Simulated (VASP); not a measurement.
# Lattice of LuNiC2 across functionals and dispersion corrections

Aim: relax LuNiC2 at several levels and hold each cell against experiment. The levels: LDA, PBEsol, r2SCAN, r2SCAN + rVV10, optB88-vdW, SCAN, r2SCAN + D4 and AM05. The start is a computed cell from the Materials Project.

Method: LDA, DFT+U (Ni d 4 eV), spin-polarised from a ferromagnetic start (one magnetic atom a cell), 4f electrons in the core; plane waves and PAW (Lu_3, Ni, C), in the first sound run; inputs show where later runs differ, in VASP 6.6.1.

**What experiment says.**

For LuNiC2, orthorhombic CeNiC2-type average structure (fragment of annealed sample, superstructure reflections disregarded, 298 K), “Single crystal study of the charge density wave metal LuNiC2” (2018, arxiv:1802.02061) gives, by single crystal XRD: lattice constant a (a, Amm2 setting) 3.4506 ± 0.0002 Å [average parent cell measured below the CDW transition; superstructure modulation ignored]; lattice constant b (b, Amm2 setting) 4.4787 ± 0.0002 Å [average parent cell measured below the CDW transition; superstructure modulation ignored]; lattice constant c (c, Amm2 setting) 5.9857 ± 0.0003 Å [average parent cell measured below the CDW transition; superstructure modulation ignored].

Report form: the programs' logs are mostly left out.

## 1. The structure

Symmetry: Amm2, No. 38, orthorhombic system. The conventional cell has a = 3.448 Å, b = 4.457 Å, c = 5.914 Å, α = 90.00°, β = 90.00°, γ = 90.00°. Nearest to Lu lie 8 C at 2.56 to 2.60 Å. Nearest to Ni lie 4 C at 1.91 to 1.96 Å. C has 1 C at 1.37 Å and 2 Ni at 1.91 to 1.96 Å and 4 Lu at 2.56 to 2.60 Å nearest. Farther neighbours are not listed.

Structure file:

```cif
data_structure
_symmetry_space_group_name_H-M 'P 1'
_symmetry_Int_Tables_number 1
_cell_length_a 3.4477
_cell_length_b 3.7026
_cell_length_c 3.7026
_cell_angle_alpha 74.003
_cell_angle_beta 90.000
_cell_angle_gamma 90.000
_cell_volume 45.44
loop_
_atom_site_label
_atom_site_type_symbol
_atom_site_fract_x
_atom_site_fract_y
_atom_site_fract_z
_atom_site_occupancy
Lu1 Lu 0.00000 0.99823 0.99823 1
Ni2 Ni 0.50000 0.38891 0.38891 1
C3 C 0.50000 0.85307 0.54479 1
C4 C 0.50000 0.54479 0.85307 1
```

## 2. Magnetic order: ferromagnetic

The properties of a magnet depend on its order, so a few collinear patterns are compared first on the cell as listed, beginning with all moments parallel. LDA, the lowest rung, knows the local density alone. A Hubbard U penalises fractional filling of the localised shell, which semilocal functionals favour.

INCAR reads:

```
SYSTEM = LuNiC2
PREC = Accurate
ENCUT = 520
EDIFF = 1E-06
NELM = 100
ISMEAR = -1
SIGMA = 0.05
LREAL = .FALSE.
ALGO = Normal
GGA = CA
NBANDS = 22
ISPIN = 2
MAGMOM = 0 1 0 0
LDAU = .TRUE.
LDAUTYPE = 2
LDAUL = -1 2 -1
LDAUU = 0 4 0
LDAUJ = 0 0 0
LDAUPRINT = 1
LASPH = .TRUE.
LMAXMIX = 4
LORBIT = 11
LWAVE = .FALSE.
LCHARG = .FALSE.
KPAR = 8
ISIF = 2
```

POSCAR reads:

```
LuNiC2
1.0
    3.4477031900      0.0000000000      0.0000000000
    0.0000000000      2.2283648400      2.9569991500
    0.0000000000     -2.2283648400      2.9569991500
Lu Ni C
1 1 2
Direct
    0.0000000000      0.9982328700      0.9982328700
    0.5000000000      0.3889052300      0.3889052300
    0.5000000000      0.8530720600      0.5447908500
    0.5000000000      0.5447908500      0.8530720600
```

KPOINTS reads:

```
Automatic mesh
0
Gamma
7 6 6
0 0 0
```

PAW data sets: Lu_3, Ni and C (PBE family, release 64).

Launch:

```console
$ mpirun -np 8 vasp_std
```

Run time: 11 s. Hardware: 8 MPI ranks of AMD EPYC 9R45, shared host; peak memory 1.7 GiB; 81 s of CPU time.

The data set Lu_3 holds the 4f electrons frozen in the core, so no f bands or f moments appear. The k-mesh is coarse for a metal. A U on the itinerant d states of such a compound is hard to justify; it moves the bands at the Fermi level. The PAW data sets were made with PBE, a small mismatch for LDA. At this level the cell is under a tension of 11.1 GPa, so at these settings it is away from equilibrium.

This step gave:

| Property | Result |
| --- | --- |
| SCF cycles | 16 |
| electrons | 27 |
| bands | 22 |
| irreducible k-points | 52 |
| symmetry operations | 4 |
| free energy (TOTEN) | -31.39 eV |
| energy at zero smearing | -31.39 eV |
| Fermi energy | 6.450 eV |
| pressure | -11.07 GPa |
| metallic | yes |

The spin moment in the PAW sphere vanishes on all atoms.

Force by atom:

```tsv
atom	x (eV/Å)	y (eV/Å)	z (eV/Å)	size
Lu1	0.000	0.000	0.005	0.005
Ni2	0.000	0.000	0.120	0.120
C3	0.000	-0.106	-0.062	0.123
C4	0.000	0.106	-0.062	0.123
```

The moments fall under 0.1 μB, and the mesh shows no gap.

## 3. Magnetic order: antiferromagnetic, q = (0, 0, 1/2)

This step: LDA, DFT+U (Ni d 4 eV), spin-polarised from an antiferromagnetic start, 4f electrons in the core; plane waves and PAW (Lu_3, Ni, C) (VASP 6.6.1).

System of this step: LuNiC2. It takes space group Amm2 (No. 38, orthorhombic). Conventional cell: a = 3.448 Å, b = 4.457 Å, c = 5.914 Å, α = 90.00°, β = 90.00°, γ = 90.00°. Lu has 8 C at 2.56 to 2.60 Å nearest. Nearest to Ni lie 4 C at 1.91 to 1.96 Å. Nearest to C lie 1 C at 1.37 Å and 2 Ni at 1.91 to 1.96 Å and 4 Lu at 2.56 to 2.60 Å. C has 1 C at 1.37 Å and 2 Ni at 1.91 to 1.96 Å and 4 Lu at 2.56 to 2.60 Å nearest. Farther neighbours are not listed.

Next, a pattern with opposite moments, which needs a doubled cell; q is given in the reciprocal vectors of the primitive cell.

Edit INCAR of step 2 so:

```diff
@@ -10,5 +10,5 @@
 GGA = CA
-NBANDS = 22
+NBANDS = 39
 ISPIN = 2
-MAGMOM = 0 1 0 0
+MAGMOM = 0 0 1 -1 0 0 0 0
 LDAU = .TRUE.
```

POSCAR reads:

```
LuNiC2
1.0
    3.4477031900      0.0000000000      0.0000000000
    0.0000000000      2.2283648400      2.9569991500
    0.0000000000     -4.4567296800      5.9139983000
Lu Ni C
2 2 4
Direct
    0.0000000000      0.9982328700      0.4991164350
    0.0000000000      0.9982328700      0.9991164350
    0.5000000000      0.3889052300      0.1944526150
    0.5000000000      0.3889052300      0.6944526150
    0.5000000000      0.8530720600      0.2723954250
    0.5000000000      0.8530720600      0.7723954250
    0.5000000000      0.5447908500      0.4265360300
    0.5000000000      0.5447908500      0.9265360300
```

KPOINTS reads:

```
Automatic mesh
0
Gamma
7 6 3
0 0 0
```

Launch:

```console
$ mpirun -np 8 vasp_std
```

Wall time 38 s (8 MPI ranks); peak memory 2.9 GiB; 4.7 min of CPU time.

This step gave:

```
SCF cycles              : 19
electrons               : 54
bands                   : 39
irreducible k-points    : 40
symmetry operations     : 2
free energy (TOTEN)     : -62.7804 eV
energy at zero smearing : -62.7733 eV
pressure                : -11.13 GPa
```

The spin moment in the PAW sphere vanishes on all atoms.

Force by atom:

```tsv
atom	x (eV/Å)	y (eV/Å)	z (eV/Å)	size
Lu1	0.000	0.000	0.005	0.005
Lu2	0.000	0.000	0.005	0.005
Ni3	0.000	0.000	0.120	0.120
Ni4	0.000	0.000	0.120	0.120
C5	0.000	-0.106	-0.062	0.123
C6	0.000	-0.106	-0.062	0.123
C7	0.000	0.106	-0.062	0.123
C8	0.000	0.106	-0.062	0.123
```

The energy lies -0.0 meV an atom from the first pattern, a difference of sampling, since both runs hold the same state. The moments fall under 0.1 μB, and the mesh shows no gap.

## 4. Magnetic order: antiferromagnetic, q = (1/2, 1/2, 1/2)

INCAR is that of step 3.

POSCAR reads:

```
LuNiC2
1.0
    6.8954063800      0.0000000000      0.0000000000
    3.4477031900      2.2283648400      2.9569991500
    3.4477031900     -2.2283648400      2.9569991500
Lu Ni C
2 2 4
Direct
    0.0017671300      0.9982328700      0.9982328700
    0.5017671300      0.9982328700      0.9982328700
    0.8610947700      0.3889052300      0.3889052300
    0.3610947700      0.3889052300      0.3889052300
    0.5510685450      0.8530720600      0.5447908500
    0.0510685450      0.8530720600      0.5447908500
    0.5510685450      0.5447908500      0.8530720600
    0.0510685450      0.5447908500      0.8530720600
```

KPOINTS reads:

```
Automatic mesh
0
Gamma
6 6 6
0 0 0
```

Launch:

```console
$ mpirun -np 8 vasp_std
```

The job ended after 69 s (8 MPI ranks; peak memory 3.4 GiB).

At this level the cell is under a tension of 11.0 GPa, so at these settings it is away from equilibrium.

Numbers from this step:

* SCF cycles: 17
* irreducible k-points: 46
* symmetry operations: 4
* free energy (TOTEN): -62.7764 eV
* energy at zero smearing: -62.7699 eV
* Fermi energy: 6.481 eV
* pressure: -11.04 GPa

Force by atom:

```tsv
atom	x (eV/Å)	y (eV/Å)	z (eV/Å)	size
Lu1	0.000	0.000	0.024	0.024
Lu2	0.000	0.000	0.024	0.024
Ni3	0.000	0.000	0.110	0.110
Ni4	0.000	0.000	0.110	0.110
C5	0.000	-0.081	-0.067	0.105
C6	0.000	-0.081	-0.067	0.105
C7	0.000	0.081	-0.067	0.105
C8	0.000	0.081	-0.067	0.105
```

The energy lies +0.4 meV an atom from the first pattern, a difference of sampling, since both runs hold the same state. The moments fall under 0.1 μB, and the mesh shows no gap.

## 5. Magnetic order: antiferromagnetic, q = (1/2, 1/2, 0)

INCAR is that of step 4.

POSCAR reads:

```
LuNiC2
1.0
    6.8954063800      0.0000000000      0.0000000000
    3.4477031900      2.2283648400      2.9569991500
    0.0000000000     -2.2283648400      2.9569991500
Lu Ni C
2 2 4
Direct
    0.5008835650      0.9982328700      0.9982328700
    0.0008835650      0.9982328700      0.9982328700
    0.0555473850      0.3889052300      0.3889052300
    0.5555473850      0.3889052300      0.3889052300
    0.8234639700      0.8530720600      0.5447908500
    0.3234639700      0.8530720600      0.5447908500
    0.9776045750      0.5447908500      0.8530720600
    0.4776045750      0.5447908500      0.8530720600
```

KPOINTS is that of step 4.

Launch:

```console
$ mpirun -np 8 vasp_std
```

Run time: 79 s. Hardware: 8 MPI ranks; peak memory 3.6 GiB; 9.8 min of CPU time.

This step gave:

```yaml
scf_cycles: 18
irreducible_k_points: 68
symmetry_operations: 2
free_energy_toten: -62.7720 eV
energy_at_zero_smearing: -62.7649 eV
fermi_energy: 6.467 eV
pressure: -11.10 GPa
```

Force by atom:

```tsv
atom	x (eV/Å)	y (eV/Å)	z (eV/Å)	size
Lu1	0.000	0.000	0.012	0.012
Lu2	0.000	0.000	0.012	0.012
Ni3	0.000	-0.005	0.126	0.126
Ni4	0.000	-0.005	0.126	0.126
C5	0.000	-0.090	-0.073	0.116
C6	0.000	-0.090	-0.073	0.116
C7	0.000	0.095	-0.065	0.115
C8	0.000	0.095	-0.065	0.115
```

The energy lies +1.1 meV an atom from the first pattern, a difference of sampling, since both runs hold the same state. The moments fall under 0.1 μB, and the mesh shows no gap.

## 6. The orders side by side

This step: collinear orders at LDA, DFT+U (Ni d 4 eV); plane waves and PAW (VASP 6.6.1).

Derived from the runs above.

Patterns, by row:

```tsv
start	atoms	energy less that of the first (meV/atom)	largest site moment (μB)	end state
ferromagnetic	4	0	0	non-magnetic
antiferromagnetic, q = (0, 0, 1/2)	8	0	0	non-magnetic
antiferromagnetic, q = (1/2, 1/2, 1/2)	8	0.4	0	non-magnetic
antiferromagnetic, q = (1/2, 1/2, 0)	8	1.1	0	non-magnetic
```

All patterns lost their moments. Runs that ended non-magnetic differ by up to 1.1 meV an atom among themselves, which is the error from the unlike meshes of the cells. The session goes on with moments started at or near zero.

## 7. Relaxation with LDA

This step: LDA, zero-moment start, 4f electrons in the core; plane waves and PAW (Lu_3, Ni, C) (VASP 6.6.1).

System of this step: LuNiC2. It takes space group Amm2 (No. 38, orthorhombic). The conventional cell has a = 3.448 Å, b = 4.457 Å, c = 5.914 Å, α = 90.00°, β = 90.00°, γ = 90.00°. Nearest to Lu lie 8 C at 2.56 to 2.60 Å. Nearest to Ni lie 4 C at 1.91 to 1.96 Å. Nearest to C lie 1 C at 1.37 Å and 2 Ni at 1.91 to 1.96 Å and 4 Lu at 2.56 to 2.60 Å. Farther neighbours are not listed.

Properties are meant for the cell that this level of theory prefers, so cell and atoms are relaxed first (ISIF = 3) until forces and stress are small; EDIFFG sets the threshold.

INCAR reads:

```
SYSTEM = LuNiC2
PREC = Accurate
ENCUT = 560
EDIFF = 1E-06
NELM = 100
ISMEAR = -1
SIGMA = 0.05
LREAL = .FALSE.
ALGO = Normal
GGA = CA
NBANDS = 21
ISPIN = 2
MAGMOM = -0 -0 0 0
LASPH = .TRUE.
LMAXMIX = 4
LORBIT = 11
LWAVE = .FALSE.
LCHARG = .FALSE.
KPAR = 8
IBRION = 2
NSW = 60
ISIF = 3
EDIFFG = -0.01
```

POSCAR reads:

```
LuNiC2
1.0
    3.4477031900      0.0000000000      0.0000000000
    0.0000000000      2.2283648400      2.9569991500
    0.0000000000     -2.2283648400      2.9569991500
Lu Ni C
1 1 2
Direct
    0.0000000000      0.9982328700      0.9982328700
    0.5000000000      0.3889052300      0.3889052300
    0.5000000000      0.8530720600      0.5447908500
    0.5000000000      0.5447908500      0.8530720600
```

KPOINTS reads:

```
Automatic mesh
0
Gamma
7 6 6
0 0 0
```

Launch:

```console
$ mpirun -np 8 vasp_std
```

Elapsed: 67 s, on 8 MPI ranks; peak memory 2 GiB.

This run allows spin, but its moments start at zero, where symmetry between the spins tends to hold them, although Ni can carry a moment. Its electron count is odd, so without a moment it is a metal by construction. The run keeps the 4 symmetry operations of its start, so it cannot find a distortion of lower symmetry.

Relaxation path:

```tsv
step	energy less that of the first step (eV)	largest force (eV/Å)	pressure (GPa)	volume (Å³)
1	0.0000	0.1156	-7.84	45.44
2	0.0262	1.3454	11.30	41.88
3	-0.0418	0.5249	-0.21	43.82
4	-0.0218	1.4063	0.87	43.00
5	-0.0482	0.1595	-0.05	43.56
6	-0.0512	0.0571	0.15	43.42
7	-0.0512	0.0748	0.12	43.41
8	-0.0512	0.0795	0.15	43.40
9	-0.0514	0.0125	-0.08	43.44
10	-0.0514	0.0093	-0.06	43.43
```

```tsv
conventional cell, symmetrised	before	after	change
a (Å)	3.448	3.366	-2.4 %
b (Å)	4.457	4.430	-0.6 %
c (Å)	5.914	5.825	-1.5 %
volume (Å³/atom)	11.36	10.86	-4.4 %
```

Final coordinates:

```
Lu Ni C
1.0
     3.36622    0.00000    0.00000
     0.00000    2.21504    2.91232
     0.00000   -2.21504    2.91232
Lu Ni C
1 1 2
Direct
  0.00000 0.99828 0.99828
  0.50000 0.38822 0.38822
  0.50000 0.85382 0.54469
  0.50000 0.54469 0.85382
```

Numbers from this step:

```
electrons                       : 27
bands                           : 21
irreducible k-points            : 52
symmetry operations             : 4
free energy (TOTEN)             : -33.77 eV
energy at zero smearing         : -33.77 eV
Fermi energy                    : 7.037 eV
pressure                        : -0.05575 GPa
SCF cycles over all ionic steps : 84
```

It ends with a largest force of 0.009 eV/Å and a pressure of -0.06 GPa. The conventional cell has a = 3.366, b = 4.430 and c = 5.825 Å.

## 8. Relaxation with PBEsol

This step: PBEsol, zero-moment start, 4f electrons in the core; plane waves and PAW (Lu_3, Ni, C) (VASP 6.6.1).

PBEsol restores the gradient expansion of exchange and is tuned for the cells of solids.

Edit INCAR of step 7 so:

```diff
@@ -9,3 +9,3 @@
 ALGO = Normal
-GGA = CA
+GGA = PS
 NBANDS = 21
```

POSCAR is that of step 7.

KPOINTS is that of step 7.

Launch:

```console
$ mpirun -np 8 vasp_std
```

It took 61 s on 8 MPI ranks; peak memory 2.1 GiB; 7.5 min of CPU time.

The PAW data sets were made with PBE, which is usual practice but a small mismatch for other functionals.

The steps of the relaxation:

```tsv
step	energy less that of the first step (eV)	largest force (eV/Å)	pressure (GPa)	volume (Å³)
1	0.0000	0.1868	-2.95	45.44
2	-0.0055	0.3642	2.11	44.07
3	-0.0099	0.1442	-0.06	44.60
4	-0.0109	0.2321	0.83	44.40
5	-0.0113	0.1032	0.57	44.47
6	-0.0115	0.0961	-0.45	44.53
7	-0.0119	0.0391	-0.06	44.50
8	-0.0119	0.0045	0.08	44.49
```

```tsv
conventional cell, symmetrised	before	after	change
a (Å)	3.448	3.399	-1.4 %
b (Å)	4.457	4.459	+0.0 %
c (Å)	5.914	5.871	-0.7 %
volume (Å³/atom)	11.36	11.12	-2.1 %
```

The relaxed structure:

```cif
data_structure
_symmetry_space_group_name_H-M 'P 1'
_symmetry_Int_Tables_number 1
_cell_length_a 3.3992
_cell_length_b 3.6860
_cell_length_c 3.6860
_cell_angle_alpha 74.434
_cell_angle_beta 90.000
_cell_angle_gamma 90.000
_cell_volume 44.49
loop_
_atom_site_label
_atom_site_type_symbol
_atom_site_fract_x
_atom_site_fract_y
_atom_site_fract_z
_atom_site_occupancy
Lu1 Lu 0.00000 0.99825 0.99825 1
Ni2 Ni 0.50000 0.38823 0.38823 1
C3 C 0.50000 0.85378 0.54474 1
C4 C 0.50000 0.54474 0.85378 1
```

Numbers from this step:

```yaml
free_energy_toten: -31.98 eV
energy_at_zero_smearing: -31.98 eV
fermi_energy: 7.007 eV
pressure: 0.07671 GPa
scf_cycles_over_all_ionic_steps: 64
```

It ends at 11.12 Å³/atom, -2.1 % from the start, with 0.08 GPa left. The conventional cell has a = 3.399, b = 4.459 and c = 5.871 Å.

## 9. Relaxation with r2SCAN

This step: r2SCAN, zero-moment start, 4f electrons in the core; plane waves and PAW (Lu_3, Ni, C) (VASP 6.6.1).

r2SCAN adds the kinetic-energy density, costs more than a GGA and is run with LASPH.

Edit INCAR of step 8 so:

```diff
@@ -9,3 +9,4 @@
 ALGO = Normal
-GGA = PS
+METAGGA = R2SCAN
+LASPH = .TRUE.
 NBANDS = 21
@@ -13,3 +14,2 @@
 MAGMOM = -0 -0 0 0
-LASPH = .TRUE.
 LMAXMIX = 4
```

POSCAR is that of step 8.

KPOINTS is that of step 8.

Launch:

```console
$ mpirun -np 8 vasp_std
```

Run time: 3 min. Hardware: 8 MPI ranks; peak memory 2.1 GiB; 23 min of CPU time.

Relaxation path:

```tsv
step	energy less that of the first step (eV)	largest force (eV/Å)	pressure (GPa)	volume (Å³)
1	0.0000	0.0453	0.10	45.44
2	-0.0001	0.0818	-0.15	45.48
3	-0.0002	0.0301	-0.05	45.46
4	-0.0002	0.0360	-0.03	45.47
5	-0.0001	0.0776	-0.37	45.47
6	-0.0002	0.0183	-0.27	45.47
7	-0.0002	0.0122	0.01	45.47
8	-0.0002	0.0091	-0.16	45.47
9	-0.0002	0.0076	0.03	45.47
```

```tsv
conventional cell, symmetrised	before	after	change
a (Å)	3.448	3.443	-0.1 %
b (Å)	4.457	4.463	+0.1 %
c (Å)	5.914	5.918	+0.1 %
volume (Å³/atom)	11.36	11.37	+0.1 %
```

The relaxed structure:

```
Lu Ni C
1.0
     3.44316    0.00000    0.00000
     0.00000    2.23146    2.95890
     0.00000   -2.23146    2.95890
Lu Ni C
1 1 2
Direct
  0.00000 0.99816 0.99816
  0.50000 0.38888 0.38888
  0.50000 0.85286 0.54510
  0.50000 0.54510 0.85286
```

It ends at 11.37 Å³/atom, +0.1 % from the start, with 0.03 GPa left. The conventional cell has a = 3.443, b = 4.463 and c = 5.918 Å.

## 10. Relaxation with r2SCAN + rVV10

This step: r2SCAN with rVV10, zero-moment start, 4f electrons in the core; plane waves and PAW (Lu_3, Ni, C) (VASP 6.6.1).

LUSE_VDW switches on a nonlocal correlation term for dispersion.

Edit INCAR of step 9 so:

```diff
@@ -10,2 +10,6 @@
 METAGGA = R2SCAN
+LUSE_VDW = .TRUE.
+IVDW_NL = 2
+BPARAM = 11.95
+CPARAM = 0.0093
 LASPH = .TRUE.
```

POSCAR is that of step 9.

KPOINTS is that of step 9.

Launch:

```console
$ mpirun -np 8 vasp_std
```

Run time: 5.7 min. Hardware: 8 MPI ranks; peak memory 3 GiB.

Step by step:

```tsv
step	energy less that of the first step (eV)	largest force (eV/Å)	pressure (GPa)	volume (Å³)
1	0.0000	0.0055	-1.07	45.44
2	-0.0017	0.0681	0.91	44.94
3	-0.0018	0.0538	0.46	45.05
4	-0.0018	0.0487	0.25	45.09
5	-0.0017	0.2136	-0.19	45.06
6	-0.0021	0.0813	0.03	45.08
7	-0.0021	0.0669	0.04	45.08
8	-0.0022	0.0455	-0.01	45.08
9	-0.0022	0.0107	0.02	45.08
10	-0.0022	0.0096	-0.07	45.08
```

```tsv
conventional cell, symmetrised	before	after	change
a (Å)	3.448	3.425	-0.7 %
b (Å)	4.457	4.458	+0.0 %
c (Å)	5.914	5.905	-0.1 %
volume (Å³/atom)	11.36	11.27	-0.8 %
```

The relaxed structure:

```
Lu Ni C
1.0
     3.42459    0.00000    0.00000
     0.00000    2.22891    2.95272
     0.00000   -2.22891    2.95272
Lu Ni C
1 1 2
Direct
  0.00000 0.99817 0.99817
  0.50000 0.38898 0.38898
  0.50000 0.85308 0.54478
  0.50000 0.54478 0.85308
```

It ends at 11.27 Å³/atom, -0.8 % from the start, with -0.07 GPa left. The conventional cell has a = 3.425, b = 4.458 and c = 5.905 Å. Against plain r2SCAN, the dispersion term moves a by -0.5 %, b by -0.1 % and c by -0.2 %.

## 11. Relaxation with optB88-vdW

This step: optB88-vdW, zero-moment start, 4f electrons in the core; plane waves and PAW (Lu_3, Ni, C) (VASP 6.6.1).

optB88-vdW pairs nonlocal correlation with a B88-type exchange refitted to the binding of molecular dimers.

Edit INCAR of step 10 so:

```diff
@@ -9,7 +9,7 @@
 ALGO = Normal
-METAGGA = R2SCAN
+GGA = BO
+AGGAC = 0
 LUSE_VDW = .TRUE.
-IVDW_NL = 2
-BPARAM = 11.95
-CPARAM = 0.0093
+PARAM1 = 0.1833333333
+PARAM2 = 0.22
 LASPH = .TRUE.
```

POSCAR is that of step 10.

KPOINTS is that of step 10.

Launch:

```console
$ mpirun -np 8 vasp_std
```

Run time: 3.5 min. Hardware: 8 MPI ranks; peak memory 3.5 GiB; 28 min of CPU time.

It ends at 11.51 Å³/atom, +1.3 % from the start, with 0.03 GPa left. The conventional cell has a = 3.438, b = 4.488 and c = 5.968 Å.

(Continued in part 2 of 2.)

[Lines on the potential files, build, host, timing and source positions are cut from VASP's logs without a mark.]

[Logs are printed without paths, hosts, clocks, repeated set-up lines and the standing remarks that a program may print on its own settings, such as how far it seeks lower states.]

[Hosts, paths, dates, database ids (printed as entryN), source tags and the programs' standing remarks are cut or masked in the printed files.]

[A measured line is paired with the nearest computed mode of its activity, which favours agreement.]

[In band tables of VASP the shares of atoms and orbitals are scaled to a sum of 1 inside the atoms' spheres.]
